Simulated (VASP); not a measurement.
# Li7Be8H24 (a cell with a defect) in VASP: a series of runs, part 2 of 2

VASP 6.6.1. The steps go on from the part before.

## Step 3: Single point, PBE+D3(BJ)

The COD entry that gives the cell may itself be a prediction, so a difference from it is no test against experiment.

Input file INCAR:

```
SYSTEM = Li7Be8H24
PREC = Accurate
ENCUT = 520
EDIFF = 1E-6
ISMEAR = -1
SIGMA = 0.05
LREAL = Auto
LASPH = .True.
NELM = 100
ALGO = Fast
ISIF = 2
LWAVE = .False.
LCHARG = .True.
GGA = PE
IVDW = 12
LELF = .True.
LVHAR = .True.
NBANDS = 56
NELECT = 62.0
```

Input file KPOINTS:

```
regular mesh
0
Gamma
  2 2 2
  0 0 0
```

Input file POSCAR:

```
Li7Be8H24
1.0
    0.0000000000      6.3622930000      4.4545040000
    4.5814610000      0.0000000000      4.4545040000
    4.5814610000      6.3622930000      0.0000000000
Li Be H
7 8 24
Direct
    0.4350431943      0.1292845064      0.3345849885
    0.5731243081      0.3598415170      0.7297235802
    0.9008100222      0.0958441507      0.7904670064
    0.1309474175      0.4013003928      0.1581936202
    0.0160632485      0.8824655215      0.2261764597
    0.4558659369      0.6151623975      0.3399477736
    0.5458945946      0.9217884516      0.6555904675
    0.2209643043      0.3220366673      0.7706278779
    0.7839698317      0.2645419667      0.1971229913
    0.0144018229     -0.0203284087      0.4891744820
    0.4603400583     -0.0019500782      0.0318095488
    0.7676353656      0.7183437692      0.2348019632
    0.1933322067      0.7709277872      0.7580386277
    0.5257725224      0.5137820497     -0.0046868070
   -0.0046911156      0.5152979082      0.5137842994
    0.2522460617      0.0230707861      0.6814424685
   -0.0026514559      0.7993507068     -0.0000205368
    0.2867816248      0.8973008230      0.2740067577
    0.4374633052      0.2469900031      0.0182528964
    0.1555663004      0.5133521696      0.8771431331
    0.5414934249      0.7109692510      0.4504288270
    0.2858457630      0.5563355439      0.2216913781
    0.1076181425      0.2557893211      0.4489422045
    0.8845927650      0.6105231896      0.3662612903
    0.6535239829      0.3261361544      0.1178488539
    0.9355851802      0.1584535725      0.3072057444
    0.6417315450      0.9260075344      0.0871408914
    0.7917109238      0.5267748156      0.1565006723
    0.4868908473      0.2964960348      0.5399402024
    0.7600705890      0.4257179971      0.7535346474
    0.9773032581      0.7686150305      0.4799386514
    0.7423844963      0.9956990254      0.3155202559
    1.0167631248      0.1938991622      0.9751602274
    0.7249603635      0.0636571795      0.7089566221
    0.5927426755      0.7199511733      0.9468751950
    0.3400933327      0.0932658022      0.9167176943
    0.0571839574      0.8150792621      0.6709969045
    0.4126900972      0.6347216909      0.8575751986
    0.1113637499      0.4399658706      0.6397333781
```

Potentials or basis: VASP PAW PBE potentials, release 64 (Li_sv, Be, H).

On the command line:

```bash
cat potpaw_PBE.64/Li_sv/POTCAR potpaw_PBE.64/Be/POTCAR potpaw_PBE.64/H/POTCAR > POTCAR
mpirun -np 1 vasp_std > vasp.out
```

Run time: 14 min. Hardware: 1 thread of Intel Xeon Platinum 8259CL at 2.50GHz (Skylake/Cascade Lake), shared host; peak memory 0.44 GiB.

It converged, with:

| Quantity | Value |
| --- | --- |
| Free energy | -128.8664 eV |
| Largest force | 1.644 eV/Å |
| Band gap on the k mesh | 1.79 eV, indirect (least direct gap 2.41 eV) |
| Dispersion energy per atom | -0.138 eV |

Forces in eV/Å, atoms in the order of the input:
```
Li  -0.095 -0.067 -0.235
Li  -0.205 -0.759  0.341
Li   0.663  0.305 -0.016
Li  -0.026  0.158 -0.033
Li  -0.738 -0.136  0.795
Li  -0.288 -0.483 -0.352
Li   0.267  0.228 -0.072
Be  -0.274 -0.389 -0.317
Be  -0.539  1.491  0.434
Be  -0.060 -0.828  0.109
Be  -0.591  0.201  0.407
Be   0.055 -0.232  0.695
Be   0.145  0.688  0.320
Be   0.173 -0.742  0.302
Be  -0.559  0.682 -0.340
H   -0.810  0.126 -0.509
H    0.306  0.132  0.079
H    0.613 -0.139 -0.166
H    0.678  0.530 -0.059
H   -0.858  0.085  0.385
H    0.641 -0.160 -0.672
H    0.060  0.085 -0.434
H   -0.032 -0.268 -0.708
H   -0.401  0.073 -0.149
H    0.254 -1.132 -0.439
H    0.155  0.601  0.222
H   -0.017  0.344 -0.061
H    0.054  0.168 -0.324
H    0.390 -0.078 -0.069
H   -0.123  0.143  0.348
H    0.631  0.083 -0.292
H    0.373 -0.688 -0.259
H    0.356 -0.231 -0.086
H   -0.431  0.498  0.453
H    0.341  0.068  0.307
H   -0.258 -0.165 -0.233
H    0.274  0.054  0.396
H    0.008 -0.215  0.014
H   -0.131 -0.032  0.219
```

Levels at points of the mesh, in eV from the valence-band top:
```tsv
k point	band 27	band 28	band 29	band 30	band 31	band 32	band 33	band 34	band 35	band 36
(0.00, 0.00, 0.00)	-1.94	-1.87	-1.59	-1.07	-0.61	1.79	2.80	2.98	3.09	3.49
(0.50, 0.00, 0.00)	-2.45	-2.11	-1.84	-1.39	-1.12	2.54	2.67	2.73	3.24	3.52
(0.00, 0.50, 0.00)	-2.27	-2.13	-2.03	-1.19	-1.05	2.40	2.91	2.93	3.24	3.51
(0.50, 0.50, 0.50)	-2.71	-1.89	-1.56	-1.08	-1.02	2.58	2.72	2.82	3.16	3.33
(0.00, 0.00, 0.50)	-2.52	-1.95	-1.70	-1.56	-1.06	2.45	2.74	2.88	3.18	3.42
(0.50, 0.50, 0.00)	-2.76	-2.57	-2.51	-2.13	-1.81	2.15	2.17	2.43	2.73	3.08
(0.50, 0.00, 0.50)	-3.30	-1.38	-1.29	-0.73	0.00	2.62	2.89	3.12	3.34	3.62
(0.00, 0.50, 0.50)	-2.78	-2.74	-2.43	-1.92	-1.53	1.84	2.12	2.37	2.49	3.18
```

Caveat: the k mesh is coarse (spacing up to 0.55 Å⁻¹), so the values aren't converged; the cell carries a net charge on a neutralising background, which shifts energy and pressure; the cell is charged against a uniform background, so pressure and absolute levels hang on convention.

## Step 4: Single point, PBE+D3(BJ)

Input file INCAR:

```
PREC = Accurate ; ENCUT = 520
EDIFF = 1E-6 ; ISMEAR = -1
SIGMA = 0.05 ; LREAL = Auto
LASPH = T ; NELM = 100
ALGO = Fast ; ISIF = 2
LWAVE = F ; LCHARG = F
GGA = PE ; IVDW = 12
NELECT = 62.0 ; NBANDS = 56
```

Input file KPOINTS:

```
regular mesh
0
Gamma
  2 2 2
```

Input file POSCAR:

```
Li7Be8H24
1.0
    0.0000000000      6.3622930000      4.4545040000
    4.5814610000      0.0000000000      4.4545040000
    4.5814610000      6.3622930000      0.0000000000
Li Be H
7 8 24
Direct
    0.4141783995      0.1355797779      0.3476066991
    0.5637296367      0.3711443694      0.7245323154
    0.8766447186      0.1284727984      0.8223810886
    0.1477685207      0.3929875321      0.1713302696
    0.0578079047      0.8504189147      0.2037644561
    0.4496822108      0.5711048398      0.3616762098
    0.5119394660      0.9284678161      0.6611124509
    0.2055490243      0.3182129927      0.7622938587
    0.8121721840      0.2651868216      0.1780997195
    0.0041799068     -0.0441170132      0.4916161843
    0.5152187616     -0.0171610654     -0.0014574495
    0.7610677537      0.7117786059      0.2623211409
    0.1897144879      0.7894068688      0.7753778145
    0.5166560895      0.5409027318     -0.0200426830
    0.0202879189      0.4980638437      0.5374355308
    0.2805549460      0.0268866906      0.6492513361
   -0.0416190332      0.8367019426      0.0460513975
    0.2513072101      0.9123015777      0.2930562764
    0.4842172601      0.3085982813      0.0067378091
    0.2011481662      0.5199197687      0.8288421219
    0.5382533438      0.7373319963      0.4271218755
    0.2474625404      0.5787349442      0.2515242242
    0.0481263415      0.2228578130      0.4937694813
    0.8728499937      0.5523142895      0.3628522917
    0.6414222047      0.3538625677      0.1179738181
    0.9754868157      0.1542685959      0.2625416749
    0.6107334650      0.9758853819      0.1150111683
    0.7542496734      0.5333684318      0.1879735157
    0.4582401456      0.3194446426      0.5813378807
    0.7713343321      0.4443341239      0.7674190701
    0.8880877554      0.7464601090      0.5438488121
    0.6928163485      1.0856981617      0.3157979985
    1.0033692576      0.2050705597      0.9347841723
    0.7245110052      0.0669800340      0.7516234639
    0.5721905056      0.7466768700      0.9449669092
    0.3688880778      0.0800732432      0.9193895919
    0.0624057265      0.8808193778      0.6617671464
    0.3739980826      0.6882077207      0.8403439793
    0.1483105856      0.4900096404      0.6173881962
```

On the command line:

```bash
cat potpaw_PBE.64/Li_sv/POTCAR potpaw_PBE.64/Be/POTCAR potpaw_PBE.64/H/POTCAR > POTCAR
mpirun -np 1 vasp_std > vasp.out
```

It took 13 min on 1 thread of Intel Xeon Platinum 8259CL at 2.50GHz (Skylake/Cascade Lake), shared host; peak memory 0.44 GiB.

The run converged. Its results:

```
Free energy                : -128.1509 eV
Largest force              : 2.029 eV/Å
Band gap on the k mesh     : 1.73 eV, indirect (least direct gap 2.58 eV)
Dispersion energy per atom : -0.138 eV
```

Forces in eV/Å, atoms in the order of the input:
```
Li  -0.393 -0.213  0.193
Li  -0.287 -0.584  0.129
Li   0.040  0.076 -0.321
Li  -0.196 -0.019 -0.298
Li   0.066  0.012  0.323
Li   0.078 -0.492  0.100
Li   0.062  0.393  0.765
Be   0.222  0.672  0.690
Be   0.161 -0.073  0.868
Be   0.623  0.270  0.297
Be  -0.306  0.094 -0.142
Be  -1.702 -0.200  0.441
Be   0.040  0.304 -0.261
Be  -0.442  0.866 -0.810
Be  -0.103 -0.574 -0.225
H    0.228  0.010 -0.554
H   -0.753 -0.133  0.433
H   -0.267  0.116  0.028
H    0.711 -0.664 -0.463
H    0.219 -0.021 -0.276
H    1.621 -0.211 -1.202
H   -0.256 -0.029 -0.526
H    0.181  0.084  0.919
H    0.381  0.470  0.177
H    0.631 -0.896  0.087
H    0.368  0.339 -0.221
H   -0.565 -0.360 -0.178
H   -0.445  0.317  0.196
H   -0.342  0.039 -0.286
H   -0.314 -0.193  0.498
H    0.491 -0.036  1.158
H   -0.480  0.727 -1.363
H    0.561  0.343 -0.071
H   -0.488 -0.386  0.202
H    0.379  0.320  0.404
H    0.423 -0.390 -0.119
H   -0.063  0.609 -0.369
H    0.044  0.385 -0.143
H   -0.127 -0.969 -0.084
```

Levels at points of the mesh, in eV from the valence-band top:
```csv
k point,band 28,band 29,band 30,band 31,band 32,band 33,band 34,band 35
"(0.00, 0.00, 0.00)",-1.86,-1.37,-0.95,-0.58,2.23,2.62,3.12,3.19
"(0.50, 0.00, 0.00)",-2.00,-1.48,-1.27,-0.62,2.50,2.92,2.96,3.05
"(0.00, 0.50, 0.00)",-2.05,-1.59,-1.19,-0.81,2.32,2.70,2.72,3.34
"(0.50, 0.50, 0.50)",-1.87,-1.63,-1.22,-0.75,2.26,2.77,2.89,2.98
"(0.00, 0.00, 0.50)",-1.84,-1.50,-1.16,-0.55,2.32,2.68,2.83,3.26
"(0.50, 0.50, 0.00)",-2.68,-2.39,-1.72,-1.64,2.12,2.30,2.48,2.80
"(0.50, 0.00, 0.50)",-1.51,-1.03,-0.67,0.00,2.58,2.77,3.11,3.24
"(0.00, 0.50, 0.50)",-2.39,-2.26,-1.64,-1.17,1.73,2.19,2.26,2.59
```

Caveat: the k mesh is coarse (spacing up to 0.55 Å⁻¹), so the values aren't converged; the cell carries a net charge on a neutralising background, which shifts energy and pressure; the cell is charged against a uniform background, so pressure and absolute levels hang on convention.

## Step 5: Single point, PBE+D3(BJ)

Input file INCAR:

```
SYSTEM = Li7Be8H24
PREC = Accurate ; ENCUT = 520
EDIFF = 1E-6 ; ISMEAR = -1
SIGMA = 0.05 ; LREAL = Auto
LASPH = .TRUE. ; NELM = 100
ALGO = Fast ; ISIF = 2
LWAVE = .FALSE. ; LCHARG = .FALSE.
GGA = PE ; IVDW = 12
NBANDS = 56 ; NELECT = 62.0
```

Input file KPOINTS:

```
regular mesh
0
G
  2 2 2
  0 0 0
```

Input file POSCAR:

```
Li7Be8H24
1.0
    0.0000000000      6.3622930000      4.4545040000
    4.5814610000      0.0000000000      4.4545040000
    4.5814610000      6.3622930000      0.0000000000
Li Be H
7 8 24
Direct
    0.4467450384      0.0462615904      0.3586092576
    0.5895750350      0.3579603135      0.6657742550
    0.8975091702      0.1183390589      0.8162754669
    0.1512231910      0.4000615312      0.1714592130
    0.0971192951      0.8429853720      0.1973814455
    0.4297770715      0.6386247079      0.3385308326
    0.4886033007      0.9867349188      0.6939734841
    0.2162976643      0.3370074848      0.7224362167
    0.7706294692      0.2709904283      0.2076341851
    0.0822133505      0.0472286705      0.3848823963
    0.5517901082     -0.0521160704     -0.0590275146
    0.7229842159      0.6884860623      0.2932531690
    0.1082875653      0.7146098886      0.9046334052
    0.5133362766      0.5031180806      0.0083781430
    0.0298431029      0.5309376260      0.5323912990
    0.2592726631      0.1628618775      0.6164964974
   -0.0841834167      0.8254107228      0.1004511365
    0.2558955016      0.8656659562      0.2693868141
    0.4626833122      0.3311199934     -0.0164605431
    0.1602890749      0.4688045347      0.9354636671
    0.5063321229      0.7565918749      0.4586973091
    0.2227366924      0.5392112147      0.2630001323
    0.1709030422      0.1653858016      0.4143419315
    0.7642952259      0.5906030972      0.4876119088
    0.5605023612      0.3759879865      0.1958601641
    0.9061302560      0.1450305466      0.3407315279
    0.6227248970      0.9112730521      0.0786731682
    0.7642758326      0.5191891727      0.1848002316
    0.4640134837      0.3523512563      0.5787709338
    0.8260456709      0.4314231742      0.7338164732
    0.9547524679      0.7370408271      0.4900568170
    0.7406642357      1.0576729080      0.2906306135
    0.9709026355      0.2739273164      0.9523190709
    0.7671944945      0.0429742695      0.7125707411
    0.5873031204      0.7192620999      0.9258463055
    0.3564310072      0.0954936066      0.9328683067
    0.0361655078      0.8407895920      0.7279457961
    0.2771666877      0.7892595631      0.8743363946
    0.0967213370      0.5779665744      0.6404657117
```

On the command line:

```bash
cat potpaw_PBE.64/Li_sv/POTCAR potpaw_PBE.64/Be/POTCAR potpaw_PBE.64/H/POTCAR > POTCAR
mpirun -np 1 vasp_std > vasp.out
```

It took 16 min on 1 thread of Intel Xeon Platinum 8259CL at 2.50GHz (Skylake/Cascade Lake), shared host; peak memory 0.44 GiB.

Results (log left out):

* Free energy: -127.1899 eV
* Largest force: 3.234 eV/Å
* Band gap on the k mesh: 2.51 eV, indirect (least direct gap 2.97 eV)
* Dispersion energy per atom: -0.139 eV

Forces on the atoms (eV/Å):
```
Li   0.165 -0.373  0.434
Li   0.495  1.081  0.385
Li  -0.145  0.141 -0.067
Li   0.255  0.135 -0.110
Li  -0.092 -0.644 -0.035
Li  -0.041 -0.057 -0.312
Li  -0.911 -0.585  0.028
Be   0.541 -1.022 -0.025
Be   0.272 -0.754  1.674
Be  -0.084  0.577 -1.768
Be   0.638  0.554  0.553
Be  -1.112  2.140  1.001
Be  -0.103 -1.520  0.443
Be  -0.092  1.018 -0.344
Be  -1.291  1.151 -1.299
H    0.360  0.281 -0.067
H   -0.135  0.095 -0.483
H    0.377  0.019  0.312
H    0.255  0.048  0.456
H   -0.046 -0.307  0.350
H    0.824 -0.969 -0.700
H   -0.033  0.211  0.111
H    0.231 -0.665  0.110
H   -1.223 -0.952  0.123
H   -0.284 -0.705  0.062
H   -0.256  0.630  1.080
H    0.259 -0.089  0.012
H    0.376  0.216 -0.090
H   -0.220 -0.918 -0.508
H   -0.036  0.095 -0.468
H    2.352 -1.884  1.174
H   -0.196  0.294 -1.980
H    0.097  0.426 -0.205
H    0.122 -0.599 -0.171
H   -0.278 -0.323 -0.048
H   -0.204  0.144  0.028
H    0.311  1.668  0.251
H   -0.116  0.259  0.048
H   -1.035  1.185  0.047
```

Levels at points of the mesh, in eV from the valence-band top:
| k point | band 28 | band 29 | band 30 | band 31 | band 32 | band 33 | band 34 | band 35 |
| --- | --- | --- | --- | --- | --- | --- | --- | --- |
| (0.00, 0.00, 0.00) | -1.17 | -0.83 | -0.75 | -0.63 | 3.38 | 3.61 | 3.92 | 3.99 |
| (0.50, 0.00, 0.00) | -1.17 | -0.95 | -0.61 | -0.57 | 2.95 | 3.13 | 3.39 | 3.67 |
| (0.00, 0.50, 0.00) | -1.30 | -1.13 | -0.51 | -0.29 | 3.13 | 3.43 | 3.69 | 4.10 |
| (0.50, 0.50, 0.50) | -1.32 | -1.18 | -0.81 | -0.01 | 3.06 | 3.62 | 3.85 | 3.97 |
| (0.00, 0.00, 0.50) | -1.17 | -0.91 | -0.82 | -0.28 | 2.78 | 3.07 | 3.51 | 3.99 |
| (0.50, 0.50, 0.00) | -1.69 | -1.43 | -1.03 | -0.55 | 2.56 | 2.85 | 3.02 | 3.55 |
| (0.50, 0.00, 0.50) | -1.25 | -0.99 | -0.51 | 0.00 | 3.41 | 3.89 | 3.94 | 4.28 |
| (0.00, 0.50, 0.50) | -1.47 | -1.30 | -1.08 | -0.45 | 2.51 | 2.57 | 3.03 | 3.69 |

Caveat: the k mesh is coarse (spacing up to 0.55 Å⁻¹), so the values aren't converged; the cell carries a net charge on a neutralising background, which shifts energy and pressure; the cell is charged against a uniform background, so pressure and absolute levels hang on convention.
